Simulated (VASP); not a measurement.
# YScO3 in VASP: further runs

YScO3 is run at these levels: PBE; tasks: single point.

All numbers are computed with VASP 6.6.1; they aren't measurements. Logs are shortened: lines on timing, memory, paths and dates and some standing lists are left out, and cuts for length are marked.

### Step 1. The cell of the first run

The structure is trigonal, space group R3c (No. 161). The conventional cell has a = 5.692 Å, b = 5.692 Å, c = 14.837 Å, α = 90.00°, β = 90.00°, γ = 120.00°. Y (site symmetry 3) has 6 O at 2.20 to 2.32 Å within 2.9 Å. Within 2.9 Å of Sc (site symmetry 3) lie 6 O at 2.20 to 2.32 Å. Within 3.2 Å of O (site symmetry 1) lie 2 Y at 2.20 to 2.32 Å and 2 Sc at 2.20 to 2.32 Å and 8 O at 2.89 to 3.19 Å.

### Step 2. Single point, PBE

The input, INCAR:

```
SYSTEM = YScO3
PREC = Accurate
ENCUT = 600
EDIFF = 1E-6
ISMEAR = 0
SIGMA = 0.1
LREAL = .False.
LASPH = .True.
NELM = 120
ALGO = Normal
ISIF = 2
LWAVE = .False.
LCHARG = .False.
GGA = PE
NBANDS = 51
GGA_COMPAT = .False.
```

The input, KPOINTS:

```
regular mesh
0
Gamma
  6 6 6
  0 0 0
```

The input, POSCAR:

```
YScO3
1.0
    2.8461743900      1.6432395500      4.9457978000
   -2.8461743900      1.6432395500      4.9457978000
    0.0000000000     -3.2864791000      4.9457978000
Y Sc O
2 2 6
Direct
    0.8583011600      0.8583011600      0.8583011600
    0.3583011600      0.3583011600      0.3583011600
    0.6416988400      0.6416988400      0.6416988400
    0.1416988400      0.1416988400      0.1416988400
    0.7500000000      0.4571735900      0.0428264100
    0.5428264100      0.9571735900      0.2500000000
    0.9571735900      0.2500000000      0.5428264100
    0.0428264100      0.7500000000      0.4571735900
    0.4571735900      0.0428264100      0.7500000000
    0.2500000000      0.5428264100      0.9571735900
```

Potentials or basis: VASP PAW PBE potentials, release 64 (Y_sv, Sc_sv, O).

On the command line:

```bash
cat potpaw_PBE.64/Y_sv/POTCAR potpaw_PBE.64/Sc_sv/POTCAR potpaw_PBE.64/O/POTCAR > POTCAR
mpirun -np 1 vasp_std > vasp.out
```

OUTCAR:

```text
SYSTEM = YScO3
   PREC = Accurate
   ENCUT = 600
   EDIFF = 1E-6
   ISMEAR = 0
   LREAL = .False.
   LASPH = .True.
   NELM = 120
   ISIF = 2
   GGA = PE

 ion  position               nearest neighbor table
   1  0.858  0.858  0.858-   7 2.20   6 2.20  10 2.20   8 2.32   5 2.32   9 2.32   3 3.21   4 3.37
                             4 3.37   4 3.37   3 3.71   3 3.71   3 3.71   2 4.11   2 4.11   2 4.11
   2  0.358  0.358  0.358-   5 2.20   9 2.20   8 2.20   7 2.32  10 2.32   6 2.32   4 3.21   3 3.37
                             3 3.37   3 3.37   4 3.71   4 3.71   4 3.71   1 4.11   1 4.11   1 4.11
   3  0.642  0.642  0.642-  10 2.20   6 2.20   7 2.20   8 2.32   5 2.32   9 2.32   1 3.21   2 3.37
                             2 3.37   2 3.37   1 3.71   1 3.71   1 3.71
   4  0.142  0.142  0.142-   8 2.20   9 2.20   5 2.20   7 2.32  10 2.32   6 2.32   2 3.21   1 3.37
                             1 3.37   1 3.37   2 3.71   2 3.71   2 3.71
   5  0.750  0.457  0.043-   2 2.20   4 2.20   3 2.32   1 2.32
   6  0.543  0.957  0.250-   1 2.20   3 2.20   2 2.32   4 2.32
   7  0.957  0.250  0.543-   1 2.20   3 2.20   2 2.32   4 2.32
   8  0.043  0.750  0.457-   4 2.20   2 2.20   3 2.32   1 2.32
   9  0.457  0.043  0.750-   2 2.20   4 2.20   3 2.32   1 2.32
  10  0.250  0.543  0.957-   3 2.20   1 2.20   2 2.32   4 2.32

  LATTYP: Found a trigonal (rhomboedric) cell.
 ALAT       =     5.9381698153
 COS(alpha) =     0.5405399214

  Lattice vectors:

 A1 = (   2.8461743900,   1.6432395500,   4.9457978000)
 A2 = (  -2.8461743900,   1.6432395500,   4.9457978000)
 A3 = (   0.0000000000,  -3.2864791000,   4.9457978000)

Analysis of symmetry for initial positions (statically):
=====================================================================
 Subroutine PRICEL returns:
 Original cell was already a primitive cell.

 Routine SETGRP: Setting up the symmetry group for a
 trigonal (rhombohedral) supercell.

 Subroutine GETGRP returns: Found  6 space group operations
 (whereof  3 operations were pure point group operations)
 out of a pool of 12 trial point group operations.

The static configuration has the point symmetry C_3 .
 The point group associated with its full space group is C_3v.

Analysis of symmetry for dynamics (positions and initial velocities):
=====================================================================
 Subroutine PRICEL returns:
 Original cell was already a primitive cell.

 Routine SETGRP: Setting up the symmetry group for a
 trigonal (rhombohedral) supercell.

 Subroutine GETGRP returns: Found  6 space group operations
 (whereof  3 operations were pure point group operations)
 out of a pool of 12 trial point group operations.

The dynamic configuration has the point symmetry C_3 .
 The point group associated with its full space group is C_3v.

 Subroutine INISYM returns: Found  6 space group operations
 (whereof  3 operations are pure point group operations),
 and found     1 'primitive' translations

----------------------------------------------------------------------------------------

                                     Primitive cell

  volume of cell :     138.7874

  direct lattice vectors                    reciprocal lattice vectors
     2.846174390  1.643239550  4.945797800     0.175674408  0.101425667  0.067397283
    -2.846174390  1.643239550  4.945797800    -0.175674408  0.101425667  0.067397283
     0.000000000 -3.286479100  4.945797800     0.000000000 -0.202851333  0.067397283

  length of vectors
     5.938169815  5.938169815  5.938169815     0.213754666  0.213754666  0.213754666

  position of ions in fractional coordinates (direct lattice)
     0.858301160  0.858301160  0.858301160
     0.358301160  0.358301160  0.358301160
     0.641698840  0.641698840  0.641698840
     0.141698840  0.141698840  0.141698840
     0.750000000  0.457173590  0.042826410
     0.542826410  0.957173590  0.250000000
     0.957173590  0.250000000  0.542826410
     0.042826410  0.750000000  0.457173590
     0.457173590  0.042826410  0.750000000
     0.250000000  0.542826410  0.957173590

  ion indices of the primitive-cell ions
   primitive index   ion index
                 1           1
                 2           2
                 3           3
                 4           4
                 5           5
                 6           6
                 7           7
                 8           8
                 9           9
                10          10

----------------------------------------------------------------------------------------

 KPOINTS: regular mesh

Automatic generation of k-mesh.
 Grid dimensions read from file:
 generate k-points for:    6    6    6

 Generating k-lattice:

  Cartesian coordinates                     Fractional coordinates (reciprocal lattice)
     0.029279068  0.016904278  0.011232880     0.166666667  0.000000000  0.000000000
    -0.029279068  0.016904278  0.011232880     0.000000000  0.166666667  0.000000000
     0.000000000 -0.033808556  0.011232880     0.000000000  0.000000000  0.166666667

  Length of vectors
     0.035625778  0.035625778  0.035625778

  Shift w.r.t. Gamma in fractional coordinates (k-lattice)
     0.000000000  0.000000000  0.000000000

 Subroutine IBZKPT returns following result:
 ===========================================

 Found     32 irreducible k-points:

 Following reciprocal coordinates:
            Coordinates               Weight
  0.000000  0.000000  0.000000      1.000000
  0.166667 -0.000000  0.000000      6.000000
  0.333333 -0.000000 -0.000000      6.000000
  0.500000  0.000000  0.000000      3.000000
  0.166667  0.166667 -0.000000      6.000000
  0.333333  0.166667 -0.000000     12.000000
[... 16 lines left out ...]
  0.500000  0.500000  0.166667      6.000000
 -0.333333  0.500000  0.166667     12.000000
 [... further k-points ...]
   k-points           NKPTS =     32   k-points in BZ     NKDIM =     32   number of bands    NBANDS=     51
   number of dos      NEDOS =    301   number of ions     NIONS =     10
   total plane-waves  NPLWV = 110592
   dimension x,y,z NGX =    48 NGY =   48 NGZ =   48
   dimension x,y,z NGXF=    96 NGYF=   96 NGZF=   96
   ions per type =               2   2   6
   NGX,Y,Z   is equivalent  to a cutoff of  13.44, 13.44, 13.44 a.u.
   NGXF,Y,Z  is equivalent  to a cutoff of  26.88, 26.88, 26.88 a.u.
 SYSTEM =  YScO3
   PREC   = accura    normal or accurate (medium, high low for compatibility)
   ISTART =      0    job   : 0-new  1-cont  2-samecut
   ICHARG =      2    charge: 1-file 2-atom 10-const
   ISPIN  =      1    spin polarized calculation?
   LNONCOLLINEAR =      F non collinear calculations
   LSORBIT =      F    spin-orbit coupling
   LASPH  =      T    aspherical Exc in radial PAW
   ENCUT  =  600.0 eV  44.10 Ry    6.64 a.u.  11.86 11.86 11.86*2*pi/ulx,y,z
   NELM   =    120;   NELMIN=  2; NELMDL= -5     # of ELM steps
   EDIFF  = 0.1E-05   stopping-criterion for ELM
   LREAL  =      F    real-space projection
   EDIFFG = 0.1E-04   stopping-criterion for IOM
   NSW    =      0    number of steps for IOM
   IBRION =     -1    ionic relax: 0-MD 1-quasi-New 2-CG
   NFREE  =      0    steps in history (QN), initial steepest desc. (CG)
   ISIF   =      2    stress and relaxation
   ISYM   =      2    0-nonsym 1-usesym 2-fastsym
   POTIM  = 0.5000    time-step for ionic-motion
   TEBEG  =    0.0;   TEEND  =   0.0 temperature during run
   PSTRESS=    0.0 pullay stress
   NELECT =      80.0000    total number of electrons
   NUPDOWN=      -1.0000    fix difference up-down
   EMIN   =  10.00;   EMAX   =-10.00  energy-range for DOS
   EFERMI =   0.00;   METHOD = LEGACY
   ISMEAR =     0;   SIGMA  =   0.10  broadening in eV -4-tet -1-fermi 0-gaus
   EFERMI_NEDOS =   21; number of points for ismear=-14 and -15
   IALGO  =     38    algorithm
   IMIX   =      4    mixing-type and parameters
     AMIX     =   0.40;   BMIX     =  1.00
     AMIX_MAG =   1.60;   BMIX_MAG =  1.00
  volume/ion in A,a.u.               =      13.88        93.66
  Fermi-wavevector in a.u.,A,eV,Ry     =   1.362453  2.574663 25.256194  1.856278
  Thomas-Fermi vector in A             =   2.488941
   LORBIT       =      0    0 simple, 1 ext, 2 COOP (PROOUT), +10 PAW based schemes
   GGA     = PE    functional components
   LHFCALC =     F    Hartree Fock is set to
   AEXX    =    0.0000 exact exchange contribution
   IVDW    =     0    specifies the selected vdW correction
   LEPSILON=     F    determine dielectric tensor
   LRPA    =     F    only Hartree local field effects (RPA)
 non-spin polarized calculation
 Gauss-broadening in eV      SIGMA  =   0.10
  energy-cutoff  :      600.00
  volume of cell :      138.79
 maximum number of plane-waves:      4652
   NGX = 23   NGY = 23   NGZ = 23

 number of electron      79.9999986 magnetization

 Free energy of the ion-electron system (eV)
  ---------------------------------------------------
  ext. energy  EPLUGINS =         0.00000000
  ---------------------------------------------------
  free energy    TOTEN  =       -89.73017879 eV

  energy without entropy =      -89.73017879  energy(sigma->0) =      -89.73017879

 E-fermi :   2.2008     XC(G=0): -10.4339

 val. band max:        1.5897428151   @ k =   0.3333   0.1667   0.1667
 cond. band min:       5.6097552072   @ k =  -0.3333   0.1667   0.0000
 fundamental gap:      4.0200123921
 Fermi energy:         2.2007954484

 k-point     1 :       0.0000    0.0000    0.0000
  band No.  band energies     occupation
      1     -46.2846      2.00000
      2     -46.2805      2.00000
      3     -37.4821      2.00000
      4     -37.4596      2.00000
      5     -24.9463      2.00000
      6     -24.9017      2.00000
[... 43 lines left out ...]
     50       8.0013      0.00000
     51       8.0075      0.00000

 k-point     2 :       0.1667   -0.0000    0.0000
  band No.  band energies     occupation
      1     -46.2843      2.00000
      2     -46.2807      2.00000
      3     -37.4807      2.00000
      4     -37.4611      2.00000
      5     -24.9433      2.00000
      6     -24.8985      2.00000
[... 43 lines left out ...]
     50       8.0783      0.00000
     51       8.0793      0.00000

 k-point     3 :       0.3333   -0.0000   -0.0000
  band No.  band energies     occupation
      1     -46.2835      2.00000
      2     -46.2815      2.00000
      3     -37.4766      2.00000
      4     -37.4653      2.00000
      5     -24.9343      2.00000
      6     -24.9070      2.00000
[... 43 lines left out ...]
     50       8.1368      0.00000
     51       8.3547      0.00000
[... 1027 lines left out ...]
 k-point    23 :       0.5000    0.5000    0.1667
  band No.  band energies     occupation
      1     -46.2831      2.00000
      2     -46.2819      2.00000
      3     -37.4743      2.00000
      4     -37.4677      2.00000
      5     -24.9363      2.00000
      6     -24.9258      2.00000
[... 43 lines left out ...]
     50       8.1242      0.00000
     51       8.5762      0.00000

 k-point    24 :      -0.3333    0.5000    0.1667
  band No.  band energies     occupation
      1     -46.2828      2.00000
      2     -46.2821      2.00000
      3     -37.4730      2.00000
      4     -37.4691      2.00000
      5     -24.9349      2.00000
      6     -24.9299      2.00000
[... 43 lines left out ...]
     50       8.1127      0.00000
     51       8.5952      0.00000

 [... further k-points ...]
[... 5 lines left out ...]
  --------------------------------------------------------------------------------------
  -------------------------------------------------------------------------------------
  Total       -5.0157349     -5.0157349     -3.3605134      0.0000000      0.0000000      0.0000000
  in kB      -57.9022130    -57.9022130    -38.7941485      0.0000000      0.0000000      0.0000000
  external PRESSURE =     -51.5328581 kB  Pullay stress =       0.0000000 kB

 VOLUME and BASIS-vectors are now :
 -----------------------------------------------------------------------------
  energy-cutoff  :      600.00
  volume of cell :      138.79
      direct lattice vectors                 reciprocal lattice vectors
     2.846174390  1.643239550  4.945797800     0.175674408  0.101425667  0.067397283
    -2.846174390  1.643239550  4.945797800    -0.175674408  0.101425667  0.067397283
     0.000000000 -3.286479100  4.945797800     0.000000000 -0.202851333  0.067397283

 POSITION                                       TOTAL-FORCE (eV/Angst)
 -----------------------------------------------------------------------------------
      0.00000      0.00000     12.73495         0.000000     -0.000000     -0.015592
      0.00000      0.00000      5.31626         0.000000     -0.000000     -0.015592
      0.00000      0.00000      9.52114         0.000000     -0.000000      0.323169
      0.00000      0.00000      2.10244         0.000000     -0.000000      0.323169
      0.83344      1.84293      6.18225         1.156148      0.471915     -0.102526
     -1.17930      1.64324      8.65515         0.169384     -1.237211     -0.102526
      2.01274      0.19969      8.65515        -1.156148      0.471915     -0.102526
     -2.01274     -0.19969      6.18225        -0.986764      0.765296     -0.102526
      1.17930     -1.64324      6.18225        -0.169384     -1.237211     -0.102526
     -0.83344     -1.84293      8.65515         0.986764      0.765296     -0.102526
 -----------------------------------------------------------------------------------
    total drift:                               -0.000000     -0.000000     -0.000855

  FREE ENERGIE OF THE ION-ELECTRON SYSTEM (eV)
  ---------------------------------------------------
  free  energy   TOTEN  =       -89.7301787919 eV

  energy  without entropy=      -89.7301787919  energy(sigma->0) =      -89.73017879
```

It took 9.4 min on 1 thread of Intel Xeon 8259CL, shared host; peak memory 0.5 GiB.

Results:

```
Free energy            : -89.7302 eV
Pressure               : -5.2 GPa
Largest force          : 1.253 eV/Å
Band gap on the k mesh : 4.02 eV (least direct gap 4.07 eV)
```

Forces on the atoms (eV/Å):
```
Y    0.000  0.000 -0.016
Y    0.000  0.000 -0.016
Sc   0.000  0.000  0.323
Sc   0.000  0.000  0.323
O    1.156  0.472 -0.103
O    0.169 -1.237 -0.103
O   -1.156  0.472 -0.103
O   -0.987  0.765 -0.103
O   -0.169 -1.237 -0.103
O    0.987  0.765 -0.103
```

Stress tensor (GPa, compression positive):
```
-5.79  0.00  0.00
 0.00 -5.79  0.00
 0.00  0.00 -3.88
```

Caveat: the cell stands under tension; forces of over 1 eV/Å act on the atoms, so gaps and moduli don't describe the material at rest. A k mesh can miss the band edges.

### Step 3. Single point, PBE

This run uses another cell than the first one, of 13.09 Å³/atom.

The input, INCAR:

```
SYSTEM = YScO3
  PREC = Accurate
  ENCUT = 600
  EDIFF = 1E-6
  ISMEAR = 0
  SIGMA = 0.1
  LREAL = .FALSE.
  LASPH = .TRUE.
  NELM = 120
  ALGO = Normal
  ISIF = 2
  LWAVE = .FALSE.
  LCHARG = .FALSE.
  GGA = PE
  NBANDS = 51
  GGA_COMPAT = .FALSE.
```

The input, KPOINTS:

```
Automatic mesh
0
G
  4 4 4
  0 0 0
```

The input, POSCAR:

```
YScO3
1.0
   -2.7956843360      4.8400448443      0.0020069592
   -5.5876344698      0.0022136020     -0.0007166523
   -2.7938283462      1.6165354999      4.8410593578
Y Sc O
2 2 6
Direct
    0.8636584497      0.8634521054      0.4093590089
    0.3634114522      0.3637720544      0.9092281886
    0.6452822906      0.6453498909      0.0638847063
    0.1455002485      0.1452425133      0.5637070595
    0.7823459590      0.0225912164      0.7590522361
    0.5226933278      0.2822333291      0.2588970048
    0.9359196041      0.5225695634      0.2589606231
    0.0228843431      0.4362599934      0.7586009332
    0.4359905999      0.7824377988      0.7591890241
    0.2823137248      0.9360915346      0.2591212160
```

Potentials or basis: VASP PAW PBE potentials, release 64 (Y_sv, Sc_sv, O).

On the command line:

```bash
cat potpaw_PBE.64/Y_sv/POTCAR potpaw_PBE.64/Sc_sv/POTCAR potpaw_PBE.64/O/POTCAR > POTCAR
mpirun -np 1 vasp_std > vasp.out
```

OUTCAR:

```text
SYSTEM = YScO3
   PREC = Accurate
   ENCUT = 600
   EDIFF = 1E-6
   ISMEAR = 0
   LREAL = .FALSE.
   LASPH = .TRUE.
   NELM = 120
   ISIF = 2
   GGA = PE

 ion  position               nearest neighbor table
   1  0.864  0.863  0.409-  10 2.25   7 2.25   6 2.25   8 2.36   9 2.36   5 2.36   3 3.17   4 3.31
                             4 3.31   4 3.31   3 3.63   3 3.63   3 3.64   2 4.03   2 4.03   2 4.03
   2  0.363  0.364  0.909-   5 2.25   8 2.25   9 2.25   7 2.36  10 2.36   6 2.36   4 3.17   3 3.31
                             3 3.31   3 3.31   4 3.63   4 3.63   4 3.64   1 4.03   1 4.03   1 4.03
[... 1531 lines left out ...]
  external PRESSURE =       1.8809949 kB  Pullay stress =       0.0000000 kB

 VOLUME and BASIS-vectors are now :
 -----------------------------------------------------------------------------
  energy-cutoff  :      600.00
  volume of cell :      130.88
      direct lattice vectors                 reciprocal lattice vectors
    -2.795684336  4.840044844  0.002006959     0.000090728  0.206690659 -0.068966167
    -5.587634470  0.002213602 -0.000716652    -0.178998737 -0.103363900 -0.068786665
    -2.793828346  1.616535500  4.841059358    -0.000026536 -0.000100989  0.206584766

 POSITION                                       TOTAL-FORCE (eV/Angst)
 -----------------------------------------------------------------------------------
     -8.38285      4.84380      1.98285        -0.002433     -0.001404     -0.000653
     -5.58884      3.22953      4.40210         0.002413      0.003567      0.001194
     -5.58847      3.22790      0.31010         0.000518      0.008617      0.003245
     -2.79324      1.61580      2.72913        -0.004282     -0.002802      0.012574
     -4.43409      5.01367      3.67617        -0.001252     -0.041627     -0.005076
     -3.76162      2.94900      1.25418         0.033248      0.022333     -0.004950
     -6.25996      4.94967      1.25515        -0.039568      0.017843     -0.000210
     -4.62104      1.33803      3.67217        -0.032879      0.021380      0.004264
     -7.71191      3.33920      3.67559         0.040654      0.016102     -0.004894
     -6.74374      1.78736      1.25432         0.003581     -0.044010     -0.005495
 -----------------------------------------------------------------------------------
    total drift:                                0.000236      0.000257      0.001554

  FREE ENERGIE OF THE ION-ELECTRON SYSTEM (eV)
  ---------------------------------------------------
  free  energy   TOTEN  =       -90.5236803129 eV

  energy  without entropy=      -90.5236803129  energy(sigma->0) =      -90.52368031
```

stdout:

```text
POSCAR found type information on POSCAR Y ScO
 POSCAR found :  3 types and      10 ions
 scaLAPACK will be used
 LDA part: xc-table for (Slater+PW92), standard interpolation
 POSCAR, INCAR and KPOINTS ok, starting setup
 FFT: planning ... GRIDC
 FFT: planning ... GRID_SOFT
 FFT: planning ... GRID
 WAVECAR not read
 entering main loop
```

Wall time 10 min (1 thread of Intel Xeon 8259CL, shared host); peak memory 0.5 GiB.

What came out:

```
Free energy            : -90.5237 eV
Pressure               : 0.2 GPa
Largest force          : 0.044 eV/Å
Band gap on the k mesh : 4.57 eV (least direct gap 4.58 eV)
```

Forces on the atoms (eV/Å):
```
Y   -0.002 -0.001 -0.001
Y    0.002  0.004  0.001
Sc   0.001  0.009  0.003
Sc  -0.004 -0.003  0.013
O   -0.001 -0.042 -0.005
O    0.033  0.022 -0.005
O   -0.040  0.018  0.000
O   -0.033  0.021  0.004
O    0.041  0.016 -0.005
O    0.004 -0.044 -0.005
```

Stress tensor (GPa, compression positive):
```
 0.17  0.05 -0.01
 0.05  0.19 -0.07
-0.01 -0.07  0.20
```

A k mesh can miss the band edges.
